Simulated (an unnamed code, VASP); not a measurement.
# RbIO3: VASP beside the unnamed code

```
Rb I O
1.0
     3.18773    1.84044    2.62211
    -3.18773    1.84044    2.62211
     0.00000   -3.68087    2.62211
Rb I O
1 1 3
Cartesian
  0.0000 0.0000 4.0562
  0.0000 0.0000 0.0083
  -1.8024 1.0406 1.7699
  0.0000 -2.0812 1.7699
  1.8024 1.0406 1.7699
```

The cell comes from a database or a generator and needn't be the stable form of this composition.

Alike in both runs: task single point; functional LDA; k mesh 6 × 6 × 6; occupations gaussian, width 0.1 eV; no spin polarisation.

|  | VASP | unnamed code |
| --- | --- | --- |
| version | VASP 6.6.1 | unnamed code |
| potentials or method | VASP PAW LDA potentials, release 64 (Rb_sv, I, O) | scalar-relativistic, plane waves, PAW |
| plane-wave cutoff (eV) | 520 | 420 |
| valence electrons in the cell | 34 | 44 |

```tsv
	VASP	unnamed code	unnamed code less VASP
gap on the k mesh at the Fermi level (eV)	2.73	2.76	+0.031
least direct gap on the mesh (eV)	2.73	2.76	+0.031
pressure (GPa)	-2.5	-2.1	+0.39
largest component of the traceless stress (GPa)	0.01	0.17	+0.163
rms of the force components (eV/Å)	0.131	0.170	+0.0385
```

Atom by atom the forces differ by 0.043 eV/Å (rms over components). The two sets of potentials don't hold the same shells in valence.

Caveats: spin-orbit coupling is left out, which moves the levels of the heavy elements. A k mesh can miss the band edges. A hybrid or GW would open this gap; LDA tends to underestimate it.
